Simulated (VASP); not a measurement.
# Relaxed cell of TaC (Tantalcarbide): a test of cutoff and mesh

Aim: test the relaxed volume of TaC (Tantalcarbide) against cutoff and mesh. The starting structure is a measured crystal structure from the Crystallography Open Database.

Main program and level: VASP 6.6.1; Kohn-Sham DFT with plane waves and PAW; PBEsol.

## Step 1: The structure

The structure is cubic, space group Fm-3m (No. 225). Conventional cell: a = 4.454 Å, b = 4.454 Å, c = 4.454 Å, α = 90.00°, β = 90.00°, γ = 90.00°. Ta has 6 C at 2.23 Å nearest. C has 6 Ta at 2.23 Å nearest. Farther neighbours are not listed.

Coordinates:

```
Ta C
1.0
     0.00000    2.22700    2.22700
     2.22700    0.00000    2.22700
     2.22700    2.22700    0.00000
Ta C
1 1
Direct
  0.00000 0.00000 0.00000
  0.50000 0.50000 0.50000
```

## Step 2: Reference relaxation

The input, INCAR:

```
SYSTEM = TaC
PREC = Accurate
ENCUT = 520
EDIFF = 1E-06
NELM = 100
ISMEAR = 1
SIGMA = 0.1
LREAL = .FALSE.
ALGO = Normal
GGA = PS
NBANDS = 13
LORBIT = 11
LWAVE = .FALSE.
LCHARG = .FALSE.
KPAR = 2
IBRION = 2
NSW = 50
ISIF = 3
EDIFFG = -0.01
```

The input, POSCAR:

```
TaC
1.0
    0.0000000000      2.2270000000      2.2270000000
    2.2270000000      0.0000000000      2.2270000000
    2.2270000000      2.2270000000      0.0000000000
Ta C
1 1
Direct
    0.0000000000      0.0000000000      0.0000000000
    0.5000000000      0.5000000000      0.5000000000
```

The input, KPOINTS:

```
Automatic mesh
0
Gamma
10 10 10
0 0 0
```

Potentials, in the order of the species: Ta_pv and C (PBE family, release 64).

Started as:

```console
$ mpirun -np 2 vasp_std
```

What it wrote:

```text
[banner, memory and clock lines left out]
running    2 mpi-ranks, on    1 nodes
 distrk:  each k-point on    1 cores,    2 groups
 distr:  one band on    1 cores,    1 groups

 POSCAR found type information on POSCAR TaC
 POSCAR found :  2 types and       2 ions
|                                                                             |
|               ----> ADVICE to this user running VASP <----                  |
|                                                                             |
|     You enforced a specific xc type in the INCAR file but a different       |
|     [... a line on the potential file left out ...]
|     I HOPE YOU KNOW WHAT YOU ARE DOING!                                     |
|                                                                             |

 LDA part: xc-table for (Slater+PW92), standard interpolation
 POSCAR, INCAR and KPOINTS ok, starting setup
 FFT: planning ... GRIDC
 FFT: planning ... GRID_SOFT
 FFT: planning ... GRID
 WAVECAR not read
 entering main loop
       N       E                     dE             d eps       ncg     rms          rms(c)
DAV:   1     0.800953278668E+02    0.80095E+02   -0.78854E+03  1222   0.112E+03
DAV:   2    -0.240806469225E+02   -0.10418E+03   -0.99498E+02  1492   0.297E+02
DAV:   3    -0.267551012452E+02   -0.26745E+01   -0.26518E+01  1467   0.442E+01
DAV:   4    -0.267723537848E+02   -0.17253E-01   -0.17249E-01  1362   0.384E+00
DAV:   5    -0.267724671380E+02   -0.11335E-03   -0.11335E-03  1435   0.284E-01    0.248E+01
DAV:   6    -0.236087391033E+02    0.31637E+01   -0.84789E+00  1393   0.258E+01    0.936E+00
DAV:   7    -0.235651840290E+02    0.43555E-01   -0.37397E-01  1402   0.487E+00    0.598E+00
DAV:   8    -0.235366950576E+02    0.28489E-01   -0.10803E-01  1432   0.245E+00    0.108E+00
DAV:   9    -0.235315727092E+02    0.51223E-02   -0.14268E-02  1407   0.754E-01    0.123E-01
DAV:  10    -0.235315228175E+02    0.49892E-04   -0.68454E-04  1542   0.315E-01    0.323E-02
DAV:  11    -0.235314999010E+02    0.22916E-04   -0.45956E-05  1457   0.682E-02    0.880E-03
DAV:  12    -0.235314996716E+02    0.22941E-06   -0.61693E-06  1382   0.215E-02
   1 F= -.23531500E+02 E0= -.23531604E+02  d E =-.235315E+02
 curvature:   0.00 expect dE= 0.000E+00 dE for cont linesearch  0.000E+00
 trial: gam= 0.00000 g(F)=  0.366E-65 g(S)=  0.897E-02 ort = 0.000E+00 (trialstep = 0.100E+01)
 search vector abs. value=  0.897E-02
 bond charge predicted
       N       E                     dE             d eps       ncg     rms          rms(c)
DAV:   1    -0.235638951785E+02   -0.32395E-01   -0.12713E+00  1222   0.142E+01    0.236E+00
DAV:   2    -0.235332900001E+02    0.30605E-01   -0.39613E-02  1437   0.245E+00    0.830E-01
DAV:   3    -0.235253210559E+02    0.79689E-02   -0.14220E-02  1382   0.123E+00    0.125E-01
DAV:   4    -0.235249689757E+02    0.35208E-03   -0.10341E-03  1522   0.360E-01    0.116E-01
DAV:   5    -0.235250033654E+02   -0.34390E-04   -0.74446E-05  1622   0.796E-02    0.110E-02
DAV:   6    -0.235250031619E+02    0.20346E-06   -0.32152E-06  1367   0.159E-02
   2 F= -.23525003E+02 E0= -.23525086E+02  d E =0.649651E-02
 trial-energy change:    0.006497  1 .order    0.006602   -0.008969    0.022173
 step:   0.2922(harm=  0.2880)  dis= 0.00000  next Energy=   -23.532813 (dE=-0.131E-02)
 bond charge predicted
       N       E                     dE             d eps       ncg     rms          rms(c)
DAV:   1    -0.235524611067E+02   -0.27458E-01   -0.64713E-01  1222   0.103E+01    0.166E+00
DAV:   2    -0.235369440751E+02    0.15517E-01   -0.20368E-02  1442   0.173E+00    0.581E-01
DAV:   3    -0.235330419924E+02    0.39021E-02   -0.69163E-03  1387   0.824E-01    0.982E-02
DAV:   4    -0.235328187668E+02    0.22323E-03   -0.61373E-04  1477   0.281E-01    0.795E-02
DAV:   5    -0.235328263683E+02   -0.76014E-05   -0.41320E-05  1630   0.591E-02    0.885E-03
DAV:   6    -0.235328259513E+02    0.41694E-06   -0.20223E-06  1215   0.120E-02
   3 F= -.23532826E+02 E0= -.23532924E+02  d E =-.132628E-02
 curvature:  -0.14 expect dE=-0.465E-10 dE for cont linesearch -0.465E-10
 trial: gam= 0.00000 g(F)=  0.501E-64 g(S)=  0.323E-09 ort =-0.170E-05 (trialstep = 0.858E+00)
 search vector abs. value=  0.423E-09
 reached required accuracy - stopping structural energy minimisation
```

Run time: 14 s. Hardware: 2 MPI ranks of AMD EPYC 7R43, shared host; peak memory 0.25 GiB; 27 s of CPU time.

The logs omit lines about the potential files and the build; timing stands in the text.

From OUTCAR (step 2):

```text
ion  position               nearest neighbor table
   1  0.000  0.000  0.000-   2 2.23   2 2.23   2 2.23   2 2.23   2 2.23   2 2.23
   2  0.500  0.500  0.500-   1 2.23   1 2.23   1 2.23   1 2.23   1 2.23   1 2.23

  LATTYP: Found a face centered cubic cell.
 ALAT       =     4.4540000000

 Subroutine GETGRP returns: Found 48 space group operations
 (whereof 48 operations were pure point group operations)

The static configuration has the point symmetry O_h .

 Found     47 irreducible k-points:

   k-points           NKPTS =     47   k-points in BZ     NKDIM =     47   number of bands    NBANDS=     13

   dimension x,y,z NGX =    24 NGY =   24 NGZ =   24
   dimension x,y,z NGXF=    48 NGYF=   48 NGZF=   48

   ENCUT  =  520.0 eV  38.22 Ry    6.18 a.u.   5.86  5.86  5.86*2*pi/ulx,y,z

   NELECT =      15.0000    total number of electrons

 k-points in reciprocal lattice and weights: Automatic mesh
   0.00000000  0.00000000  0.00000000       0.001
   0.10000000  0.00000000  0.00000000       0.008
   0.20000000  0.00000000  0.00000000       0.008
   0.30000000  0.00000000  0.00000000       0.008
   0.40000000  0.00000000  0.00000000       0.008
   0.50000000  0.00000000  0.00000000       0.004
   0.10000000  0.10000000  0.00000000       0.006
   0.20000000  0.10000000  0.00000000       0.024
   0.30000000  0.10000000  0.00000000       0.024
[...]
-0.30000000  0.40000000  0.20000000       0.024
  -0.30000000  0.50000000  0.20000000       0.012

 average (electrostatic) potential at core
       1 -34.8989       2 -46.8386

 E-fermi :   8.2199

 k-point     1 :       0.0000    0.0000    0.0000
  band No.  band energies     occupation
    ...
      6       6.9503      2.00000
      7       6.9503      2.00000
      8       7.8801      2.00002
      9       7.8801      2.00002
     10       7.8801      2.00002
     11       8.9750     -0.00000
     12       8.9750     -0.00000
     13      15.0293      0.00000

 k-point     2 :       0.1000    0.0000    0.0000
  band No.  band energies     occupation
    ...
      5       5.7647      2.00000
      6       6.2193      2.00000
      7       6.2193      2.00000
      8       7.5125      2.00000
      9       7.5125      2.00000
     10       8.4926     -0.00079
     11      10.6405      0.00000
     12      10.6405      0.00000
     13      15.5532      0.00000

 k-point     3 :       0.2000    0.0000    0.0000
  band No.  band energies     occupation
    ...
      5       3.9729      2.00000
      6       4.7938      2.00000
      7       4.7938      2.00000
      8       8.2173      1.04436
      9       8.2173      1.04436
     10       9.0589     -0.00000
     11      12.9855      0.00000
     12      12.9855      0.00000
     13      16.6331      0.00000

  Total        0.0000668      0.0000668      0.0000668      0.0000000     -0.0000000      0.0000000
  in kB        0.0048799      0.0048799      0.0048799      0.0000000     -0.0000000      0.0000000
  external PRESSURE =       0.0048799 kB  Pullay stress =       0.0000000 kB

  energy-cutoff  :      520.00
  volume of cell :       21.93
      direct lattice vectors                 reciprocal lattice vectors
     0.000000000  2.221473828  2.221473828    -0.225075800  0.225075800  0.225075800
     2.221473828  0.000000000  2.221473828     0.225075800 -0.225075800  0.225075800
     2.221473828  2.221473828  0.000000000     0.225075800  0.225075800 -0.225075800

 POSITION                                       TOTAL-FORCE (eV/Angst)
 -----------------------------------------------------------------------------------
      0.00000      0.00000      0.00000        -0.000000     -0.000000     -0.000000
      2.22147      2.22147      2.22147         0.000000      0.000000      0.000000
 -----------------------------------------------------------------------------------
    total drift:                                0.000000     -0.000000     -0.000000

  FREE ENERGIE OF THE ION-ELECTRON SYSTEM (eV)
  ---------------------------------------------------
  free  energy   TOTEN  =       -23.5328259513 eV

  energy  without entropy=      -23.5331191089  energy(sigma->0) =      -23.53292367

 reached required accuracy - stopping structural energy minimisation

 total charge
# of ion       s       p       d       tot
------------------------------------------
    1        0.302   6.281   2.414   8.997
    2        0.860   1.578   0.000   2.438
--------------------------------------------------
tot          1.162   7.859   2.414  11.435

[... 3 further parts left out ...]
```

This run has no spin polarisation. Its electron count is odd, so without a moment it is a metal by construction. The PAW data sets were made with PBE, which is usual practice but a small mismatch for other functionals. The run keeps the 48 symmetry operations of its start, so it cannot find a distortion of lower symmetry.

The reference relaxation ends at 10.963 Å³ an atom.

## Step 3: Relaxation with a cutoff of 400 eV

Against step 2 the input has ENCUT = 400.

Changes to INCAR since step 2:

```diff
@@ -2,3 +2,3 @@
 PREC = Accurate
-ENCUT = 520
+ENCUT = 400
 EDIFF = 1E-06
```

POSCAR is that of step 2.

KPOINTS is that of step 2.

Started as:

```console
$ mpirun -np 2 vasp_std
```

What it wrote:

```text
[banner, memory and clock lines left out]
running    2 mpi-ranks, on    1 nodes
[...]
[... a notice as in an earlier step ...]

 LDA part: xc-table for (Slater+PW92), standard interpolation
 POSCAR, INCAR and KPOINTS ok, starting setup
[...]
entering main loop
       N       E                     dE             d eps       ncg     rms          rms(c)
DAV:   1     0.660847574006E+02    0.66085E+02   -0.70199E+03  1222   0.932E+02
DAV:   2    -0.244546549743E+02   -0.90539E+02   -0.86708E+02  1492   0.263E+02
DAV:   3    -0.267433818190E+02   -0.22887E+01   -0.22752E+01  1467   0.396E+01
DAV:   4    -0.267571432215E+02   -0.13761E-01   -0.13757E-01  1352   0.331E+00
[...]
DAV:  10    -0.235363219989E+02    0.54409E-04   -0.65769E-04  1527   0.306E-01    0.315E-02
DAV:  11    -0.235363000317E+02    0.21967E-04   -0.41735E-05  1462   0.649E-02    0.971E-03
DAV:  12    -0.235362996263E+02    0.40539E-06   -0.64735E-06  1417   0.217E-02
   1 F= -.23536300E+02 E0= -.23536404E+02  d E =-.235363E+02
[...]
DAV:   4    -0.235220402089E+02    0.70903E-03   -0.20467E-03  1507   0.499E-01    0.164E-01
DAV:   5    -0.235221010191E+02   -0.60810E-04   -0.14510E-04  1632   0.109E-01    0.152E-02
DAV:   6    -0.235221010030E+02    0.16067E-07   -0.59365E-06  1377   0.217E-02
   2 F= -.23522101E+02 E0= -.23522175E+02  d E =0.141986E-01
 trial-energy change:    0.014199  1 .order    0.014498   -0.018240    0.047237
 step:   0.2842(harm=  0.2786)  dis= 0.00000  next Energy=   -23.538898 (dE=-0.260E-02)
[...]
N       E                     dE             d eps       ncg     rms          rms(c)
DAV:   1    -0.235798190400E+02   -0.57718E-01   -0.13476E+00  1222   0.149E+01    0.242E+00
DAV:   2    -0.235474614825E+02    0.32358E-01   -0.42265E-02  1437   0.249E+00    0.845E-01
DAV:   3    -0.235393934003E+02    0.80681E-02   -0.14187E-02  1392   0.118E+00    0.145E-01
DAV:   4    -0.235389177617E+02    0.47564E-03   -0.13023E-03  1472   0.406E-01    0.112E-01
DAV:   5    -0.235389372617E+02   -0.19500E-04   -0.84127E-05  1640   0.830E-02    0.126E-02
DAV:   6    -0.235389364328E+02    0.82892E-06   -0.40870E-06  1362   0.167E-02
   3 F= -.23538936E+02 E0= -.23539032E+02  d E =-.263681E-02
[...]
reached required accuracy - stopping structural energy minimisation
```

Run time: 15 s. Hardware: 2 MPI ranks; peak memory 0.22 GiB.

Parts of OUTCAR (step 3):

```text
  Total       -0.0022385     -0.0022385     -0.0022385      0.0000000      0.0000000      0.0000000
  in kB       -0.1640478     -0.1640478     -0.1640478      0.0000000      0.0000000      0.0000000
  external PRESSURE =      -0.1640478 kB  Pullay stress =       0.0000000 kB

 POSITION                                       TOTAL-FORCE (eV/Angst)
 -----------------------------------------------------------------------------------
     -0.00000      0.00000      0.00000        -0.000000     -0.000000     -0.000000
      2.21934      2.21934      2.21934         0.000000      0.000000      0.000000
 -----------------------------------------------------------------------------------
    total drift:                                0.000000     -0.000000     -0.000000

  FREE ENERGIE OF THE ION-ELECTRON SYSTEM (eV)
  ---------------------------------------------------
  free  energy   TOTEN  =       -23.5389364328 eV

  energy  without entropy=      -23.5392227462  energy(sigma->0) =      -23.53903187

[... 2 parts as in an earlier step ...]

[... 2 further parts left out ...]
[key lines of the parts left out:]
E-fermi :   8.2498
```

With a cutoff of 400 eV the cell ends at 10.931 Å³ an atom, -0.29 % from the reference.

## Step 4: Relaxation with a 6×6×6 mesh

Against step 2 the input has a 6×6×6 mesh.

Changes to INCAR since step 3:

```diff
@@ -2,3 +2,3 @@
 PREC = Accurate
-ENCUT = 400
+ENCUT = 520
 EDIFF = 1E-06
```

POSCAR is that of step 3.

The input, KPOINTS:

```
Automatic mesh
0
Gamma
6 6 6
0 0 0
```

Started as:

```console
$ mpirun -np 2 vasp_std
```

What it wrote:

```text
[... set-up lines as in an earlier step ...]
 entering main loop
       N       E                     dE             d eps       ncg     rms          rms(c)
DAV:   1     0.825841059008E+02    0.82584E+02   -0.79447E+03   416   0.111E+03
DAV:   2    -0.238800881406E+02   -0.10646E+03   -0.10146E+03   516   0.304E+02
DAV:   3    -0.267793901735E+02   -0.28993E+01   -0.28812E+01   471   0.451E+01
DAV:   4    -0.267996562285E+02   -0.20266E-01   -0.20254E-01   489   0.418E+00
[...]
DAV:  11    -0.235152408338E+02    0.59306E-04   -0.11181E-04   481   0.889E-02    0.701E-03
DAV:  12    -0.235152412228E+02   -0.38902E-06   -0.12857E-05   491   0.299E-02    0.606E-03
DAV:  13    -0.235152408413E+02    0.38149E-06   -0.18584E-07   213   0.433E-03
   1 F= -.23515241E+02 E0= -.23514669E+02  d E =-.235152E+02
[...]
N       E                     dE             d eps       ncg     rms          rms(c)
DAV:   1    -0.235514850594E+02   -0.36244E-01   -0.14180E+00   416   0.150E+01    0.249E+00
[...]
DAV:   5    -0.235080758180E+02   -0.40601E-04   -0.92793E-05   562   0.896E-02    0.134E-02
DAV:   6    -0.235080746701E+02    0.11479E-05   -0.46543E-06   471   0.181E-02    0.687E-03
DAV:   7    -0.235080749212E+02   -0.25107E-06   -0.17968E-07   208   0.428E-03
   2 F= -.23508075E+02 E0= -.23507483E+02  d E =0.716592E-02
 trial-energy change:    0.007166  1 .order    0.007329   -0.009991    0.024649
 step:   0.2943(harm=  0.2884)  dis= 0.00000  next Energy=   -23.516715 (dE=-0.147E-02)
[...]
N       E                     dE             d eps       ncg     rms          rms(c)
DAV:   1    -0.235384311360E+02   -0.30356E-01   -0.71931E-01   416   0.108E+01    0.175E+00
DAV:   2    -0.235212906979E+02    0.17140E-01   -0.22372E-02   481   0.181E+00    0.619E-01
DAV:   3    -0.235169332279E+02    0.43575E-02   -0.78933E-03   461   0.890E-01    0.964E-02
DAV:   4    -0.235167154857E+02    0.21774E-03   -0.61621E-04   521   0.279E-01    0.827E-02
DAV:   5    -0.235167237945E+02   -0.83089E-05   -0.43120E-05   562   0.598E-02    0.868E-03
DAV:   6    -0.235167234890E+02    0.30551E-06   -0.18236E-06   375   0.118E-02
   3 F= -.23516723E+02 E0= -.23516148E+02  d E =-.148265E-02
[...]
reached required accuracy - stopping structural energy minimisation
```

Wall time 7.6 s (2 MPI ranks); peak memory 0.23 GiB.

From OUTCAR (step 4):

```text
  Total        0.0006689      0.0006689      0.0006689      0.0000000      0.0000000      0.0000000
  in kB        0.0488995      0.0488995      0.0488995      0.0000000      0.0000000      0.0000000
  external PRESSURE =       0.0488995 kB  Pullay stress =       0.0000000 kB

 POSITION                                       TOTAL-FORCE (eV/Angst)
 -----------------------------------------------------------------------------------
      0.00000      0.00000      0.00000         0.000000     -0.000000     -0.000000
      2.22113      2.22113      2.22113        -0.000000      0.000000      0.000000
 -----------------------------------------------------------------------------------
    total drift:                                0.000000     -0.000000     -0.000000

  FREE ENERGIE OF THE ION-ELECTRON SYSTEM (eV)
  ---------------------------------------------------
  free  energy   TOTEN  =       -23.5167234890 eV

  energy  without entropy=      -23.5149977209  energy(sigma->0) =      -23.51614823

[... 1 part as in an earlier step ...]

[... 3 further parts left out ...]
[key lines of the parts left out:]
E-fermi :   8.2563
```

With a 6×6×6 mesh the cell ends at 10.958 Å³ an atom, -0.05 % from the reference.

(Continued in part 2 of 2.)

[Lines on the potential files, build, host, timing and source positions are cut from VASP's logs without a mark.]

[Logs are printed without paths, hosts, clocks, repeated set-up lines and the standing remarks that a program may print on its own settings, such as how far it seeks lower states.]

[Hosts, paths, dates, database ids (printed as entryN), source tags and the programs' standing remarks are cut or masked in the printed files.]
